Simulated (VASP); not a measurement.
# Bi2Te3 in VASP: single point with PBEsol

Aim: the single point of Bi2Te3 with PBEsol.

Everything below comes from runs of VASP 6.6.1. Logs are shortened: lines on timing, memory, paths and dates and some standing lists are left out, and cuts for length are marked.

### 1 The cell of the first run

The cell holds a slab with vacuum, 5 atoms: a = 4.474 Å, b = 4.474 Å, c = 22.553 Å, α = 90.00°, β = 90.00°, γ = 120.00°.

### 2 Single point, PBEsol

Input file INCAR:

```
ALGO = Normal
EDIFF = 1E-6
ENCUT = 520
GGA = PS
ISIF = 2
ISMEAR = -1
LASPH = T
LCHARG = F
LREAL = F
LWAVE = F
NBANDS = 32
NELM = 60
PREC = Accurate
SIGMA = 0.02
```

Input file KPOINTS:

```
k-points
0
Gamma
  6 6 1
```

Input file POSCAR:

```
Bi2Te3
1.0
    4.4737200000      0.0000000000      0.0000000000
   -2.2368600000      3.8743551694      0.0000000000
    0.0000000000      0.0000000000     22.5530903334
Te Bi
3 2
Direct
    0.3333333333      0.6666666667      0.6587787997
    0.6666666667      0.3333333333      0.5000000000
    0.0000000000      0.0000000000      0.3412212003
    0.0000000000      0.0000000000      0.5857801045
    0.3333333333      0.6666666667      0.4142198955
```

Potentials or basis: VASP PAW PBE potentials, release 64 (Te, Bi_d).

The run is started by

```console
$ cat potpaw_PBE.64/Te/POTCAR potpaw_PBE.64/Bi_d/POTCAR > POTCAR
$ mpirun -np 1 vasp_std > vasp.out
```

OUTCAR:

```text
EDIFF = 1E-6
   ENCUT = 520
   GGA = PS
   ISIF = 2
   ISMEAR = -1
   LASPH = T
   LREAL = F
   NELM = 60
   PREC = Accurate

 ion  position               nearest neighbor table
   1  0.333  0.667  0.659-   4 3.06   4 3.06   4 3.06
   2  0.667  0.333  0.500-   5 3.23   4 3.23   5 3.23   4 3.23   4 3.23   5 3.23
   3  0.000  0.000  0.341-   5 3.06   5 3.06   5 3.06
   4  0.000  0.000  0.586-   1 3.06   1 3.06   1 3.06   2 3.23   2 3.23   2 3.23
   5  0.333  0.667  0.414-   3 3.06   3 3.06   3 3.06   2 3.23   2 3.23   2 3.23

  LATTYP: Found a hexagonal cell.
 ALAT       =     4.4737200000
 C/A-ratio  =     5.0412386858

  Lattice vectors:

 A1 = (   4.4737200000,   0.0000000000,   0.0000000000)
 A2 = (  -2.2368600000,   3.8743551694,   0.0000000000)
 A3 = (   0.0000000000,   0.0000000000,  22.5530903334)

Analysis of symmetry for initial positions (statically):
=====================================================================
 Subroutine PRICEL returns:
 Original cell was already a primitive cell.

 Routine SETGRP: Setting up the symmetry group for a
 hexagonal supercell.

 Subroutine GETGRP returns: Found 12 space group operations
 (whereof  6 operations were pure point group operations)
 out of a pool of 24 trial point group operations.

The static configuration has the point symmetry C_3v.
 The point group associated with its full space group is D_3d.

Analysis of symmetry for dynamics (positions and initial velocities):
=====================================================================
 Subroutine PRICEL returns:
 Original cell was already a primitive cell.

 Routine SETGRP: Setting up the symmetry group for a
 hexagonal supercell.

 Subroutine GETGRP returns: Found 12 space group operations
 (whereof  6 operations were pure point group operations)
 out of a pool of 24 trial point group operations.

The dynamic configuration has the point symmetry C_3v.
 The point group associated with its full space group is D_3d.

 Subroutine INISYM returns: Found 12 space group operations
 (whereof  6 operations are pure point group operations),
 and found     1 'primitive' translations

----------------------------------------------------------------------------------------

                                     Primitive cell

  volume of cell :     390.9078

  direct lattice vectors                    reciprocal lattice vectors
     4.473720000  0.000000000  0.000000000     0.223527624  0.129053734  0.000000000
    -2.236860000  3.874355169  0.000000000     0.000000000  0.258107467  0.000000000
     0.000000000  0.000000000 22.553090333     0.000000000  0.000000000  0.044339822

  length of vectors
     4.473720000  4.473720000 22.553090333     0.258107467  0.258107467  0.044339822

  position of ions in fractional coordinates (direct lattice)
     0.333333333  0.666666667  0.658778800
     0.666666667  0.333333333  0.500000000
     0.000000000  0.000000000  0.341221200
     0.000000000  0.000000000  0.585780105
     0.333333333  0.666666667  0.414219895

  ion indices of the primitive-cell ions
   primitive index   ion index
                 1           1
                 2           2
                 3           3
                 4           4
                 5           5

----------------------------------------------------------------------------------------

 KPOINTS: k-points

Automatic generation of k-mesh.
 Grid dimensions read from file:
 generate k-points for:    6    6    1

 Generating k-lattice:

  Cartesian coordinates                     Fractional coordinates (reciprocal lattice)
     0.037254604  0.021508956  0.000000000     0.166666667  0.000000000  0.000000000
     0.000000000  0.043017911  0.000000000     0.000000000  0.166666667  0.000000000
     0.000000000  0.000000000  0.044339822     0.000000000  0.000000000  1.000000000

  Length of vectors
     0.043017911  0.043017911  0.044339822

  Shift w.r.t. Gamma in fractional coordinates (k-lattice)
     0.000000000  0.000000000  0.000000000

 Subroutine IBZKPT returns following result:
 ===========================================

 Found      7 irreducible k-points:

 Following reciprocal coordinates:
            Coordinates               Weight
  0.000000  0.000000  0.000000      1.000000
  0.166667 -0.000000  0.000000      6.000000
  0.333333  0.000000  0.000000      6.000000
  0.500000 -0.000000  0.000000      3.000000
  0.166667  0.166667  0.000000      6.000000
  0.333333  0.166667  0.000000     12.000000
  0.333333  0.333333  0.000000      2.000000
   k-points           NKPTS =      7   k-points in BZ     NKDIM =      7   number of bands    NBANDS=     32
   number of dos      NEDOS =    301   number of ions     NIONS =      5
   total plane-waves  NPLWV = 217728
   dimension x,y,z NGX =    36 NGY =   36 NGZ =  168
   dimension x,y,z NGXF=    72 NGYF=   72 NGZF=  336
   ions per type =               3   2
   NGX,Y,Z   is equivalent  to a cutoff of  13.38, 13.38, 12.38 a.u.
   NGXF,Y,Z  is equivalent  to a cutoff of  26.76, 26.76, 24.77 a.u.
 SYSTEM =  unknown system
   PREC   = accura    normal or accurate (medium, high low for compatibility)
   ISTART =      0    job   : 0-new  1-cont  2-samecut
   ICHARG =      2    charge: 1-file 2-atom 10-const
   ISPIN  =      1    spin polarized calculation?
   LNONCOLLINEAR =      F non collinear calculations
   LSORBIT =      F    spin-orbit coupling
   LASPH  =      T    aspherical Exc in radial PAW
   ENCUT  =  520.0 eV  38.22 Ry    6.18 a.u.   8.32  8.32 41.93*2*pi/ulx,y,z
   NELM   =     60;   NELMIN=  2; NELMDL= -5     # of ELM steps
   EDIFF  = 0.1E-05   stopping-criterion for ELM
   LREAL  =      F    real-space projection
   EDIFFG = 0.1E-04   stopping-criterion for IOM
   NSW    =      0    number of steps for IOM
   IBRION =     -1    ionic relax: 0-MD 1-quasi-New 2-CG
   NFREE  =      0    steps in history (QN), initial steepest desc. (CG)
   ISIF   =      2    stress and relaxation
   ISYM   =      2    0-nonsym 1-usesym 2-fastsym
   POTIM  = 0.5000    time-step for ionic-motion
   TEBEG  =    0.0;   TEEND  =   0.0 temperature during run
   PSTRESS=    0.0 pullay stress
   NELECT =      48.0000    total number of electrons
   NUPDOWN=      -1.0000    fix difference up-down
   EMIN   =  10.00;   EMAX   =-10.00  energy-range for DOS
   EFERMI =   0.00;   METHOD = LEGACY
   ISMEAR =    -1;   SIGMA  =   0.02  broadening in eV -4-tet -1-fermi 0-gaus
   EFERMI_NEDOS =   21; number of points for ismear=-14 and -15
   IALGO  =     38    algorithm
   IMIX   =      4    mixing-type and parameters
     AMIX     =   0.40;   BMIX     =  1.00
     AMIX_MAG =   1.60;   BMIX_MAG =  1.00
  volume/ion in A,a.u.               =      78.18       527.60
  Fermi-wavevector in a.u.,A,eV,Ry     =   0.813699  1.537668  9.008501  0.662106
  Thomas-Fermi vector in A             =   1.923472
   LORBIT       =      0    0 simple, 1 ext, 2 COOP (PROOUT), +10 PAW based schemes
   GGA     = PS    functional components
   LHFCALC =     F    Hartree Fock is set to
   AEXX    =    0.0000 exact exchange contribution
   IVDW    =     0    specifies the selected vdW correction
   LEPSILON=     F    determine dielectric tensor
   LRPA    =     F    only Hartree local field effects (RPA)
 non-spin polarized calculation
  energy-cutoff  :      520.00
  volume of cell :      390.91
 maximum number of plane-waves:     10573
 NGX is ok and might be reduce to    36
   NGX = 17   NGY = 17   NGZ = 83

 number of electron      48.0000008 magnetization

 Free energy of the ion-electron system (eV)
  ---------------------------------------------------
  ext. energy  EPLUGINS =         0.00000000
  ---------------------------------------------------
  free energy    TOTEN  =       -20.04481808 eV

  energy without entropy =      -20.04481807  energy(sigma->0) =      -20.04481808

 E-fermi :  -0.5172     XC(G=0):  -4.6975

 val. band max:       -0.8684720520   @ k =   0.1667  -0.0000   0.0000
 cond. band min:      -0.2014609964   @ k =   0.0000   0.0000   0.0000
 fundamental gap:      0.6670110556
 Fermi energy:        -0.5171671087

 k-point     1 :       0.0000    0.0000    0.0000
  band No.  band energies     occupation
      1     -23.3446      2.00000
      2     -23.3446      2.00000
      3     -23.3428      2.00000
      4     -23.3428      2.00000
      5     -23.3394      2.00000
      6     -23.3382      2.00000
[... 24 lines left out ...]
     31       4.1445      0.00000
     32       4.3333      0.00000

 k-point     2 :       0.1667   -0.0000    0.0000
  band No.  band energies     occupation
      1     -23.3474      2.00000
      2     -23.3450      2.00000
      3     -23.3435      2.00000
      4     -23.3416      2.00000
      5     -23.3380      2.00000
      6     -23.3369      2.00000
[... 24 lines left out ...]
     31       4.0808      0.00000
     32       4.4578      0.00000

 k-point     3 :       0.3333    0.0000    0.0000
  band No.  band energies     occupation
      1     -23.3532      2.00000
      2     -23.3498      2.00000
      3     -23.3431      2.00000
      4     -23.3398      2.00000
      5     -23.3382      2.00000
      6     -23.3348      2.00000
[... 24 lines left out ...]
     31       3.7425      0.00000
     32       5.0428      0.00000

 k-point     4 :       0.5000   -0.0000    0.0000
  band No.  band energies     occupation
      1     -23.3561      2.00000
      2     -23.3522      2.00000
      3     -23.3433      2.00000
      4     -23.3393      2.00000
      5     -23.3388      2.00000
      6     -23.3352      2.00000
[... 24 lines left out ...]
     31       4.0996      0.00000
     32       5.2530      0.00000

 k-point     5 :       0.1667    0.1667    0.0000
  band No.  band energies     occupation
      1     -23.3502      2.00000
      2     -23.3484      2.00000
      3     -23.3429      2.00000
      4     -23.3417      2.00000
      5     -23.3360      2.00000
      6     -23.3359      2.00000
[... 24 lines left out ...]
     31       4.1322      0.00000
     32       4.1887      0.00000

 k-point     6 :       0.3333    0.1667    0.0000
  band No.  band energies     occupation
      1     -23.3533      2.00000
      2     -23.3504      2.00000
      3     -23.3449      2.00000
      4     -23.3410      2.00000
      5     -23.3365      2.00000
      6     -23.3333      2.00000
[... 24 lines left out ...]
     31       3.9511      0.00000
     32       5.2437      0.00000

 k-point     7 :       0.3333    0.3333    0.0000
  band No.  band energies     occupation
      1     -23.3495      2.00000
      2     -23.3493      2.00000
      3     -23.3493      2.00000
      4     -23.3428      2.00000
      5     -23.3326      2.00000
      6     -23.3326      2.00000
[... 24 lines left out ...]
     31       5.2638      0.00000
     32       5.2639      0.00000

------------------------ aborting loop because EDIFF is reached ----------------------------------------

  FORCE on cell =-STRESS in cart. coord.  units (eV):
  Direction    XX          YY          ZZ          XY          YZ          ZX
  --------------------------------------------------------------------------------------
  -------------------------------------------------------------------------------------
  Total       -1.5410708     -1.5410708      0.9119706     -0.0000000      0.0000000      0.0000000
  in kB       -6.3162437     -6.3162437      3.7378093     -0.0000000      0.0000000      0.0000000
  external PRESSURE =      -2.9648927 kB  Pullay stress =       0.0000000 kB

 VOLUME and BASIS-vectors are now :
 -----------------------------------------------------------------------------
  energy-cutoff  :      520.00
  volume of cell :      390.91
      direct lattice vectors                 reciprocal lattice vectors
     4.473720000  0.000000000  0.000000000     0.223527624  0.129053734  0.000000000
    -2.236860000  3.874355169  0.000000000     0.000000000  0.258107467  0.000000000
     0.000000000  0.000000000 22.553090333     0.000000000  0.000000000  0.044339822

 POSITION                                       TOTAL-FORCE (eV/Angst)
 -----------------------------------------------------------------------------------
     -0.00000      2.58290     14.85750        -0.000000      0.000000      0.105442
      2.23686      1.29145     11.27655        -0.000000      0.000000      0.000000
      0.00000      0.00000      7.69559         0.000000     -0.000000     -0.105442
      0.00000      0.00000     13.21115        -0.000000      0.000000      0.046870
     -0.00000      2.58290      9.34194         0.000000     -0.000000     -0.046870
 -----------------------------------------------------------------------------------
    total drift:                                0.000000     -0.000000      0.000000

  FREE ENERGIE OF THE ION-ELECTRON SYSTEM (eV)
  ---------------------------------------------------
  free  energy   TOTEN  =       -20.0448180792 eV

  energy  without entropy=      -20.0448180737  energy(sigma->0) =      -20.04481808
```

It took 4.5 min on 1 thread of AMD EPYC, shared host; peak memory 0.48 GiB.

What came out:

| Property | Result |
| --- | --- |
| Free energy | -20.0448 eV |
| Largest force | 0.105 eV/Å |
| Band gap on the k mesh | 0.67 eV (least direct gap 1.12 eV) |

Forces on the atoms (eV/Å):
```
Te   0.000  0.000  0.105
Te   0.000  0.000  0.000
Te   0.000  0.000 -0.105
Bi   0.000  0.000  0.047
Bi   0.000  0.000 -0.047
```

Caveat: the PAW data sets were made with another functional, which shifts forces and pressure a little; spin-orbit coupling is left out, which moves the levels of the heavy elements.
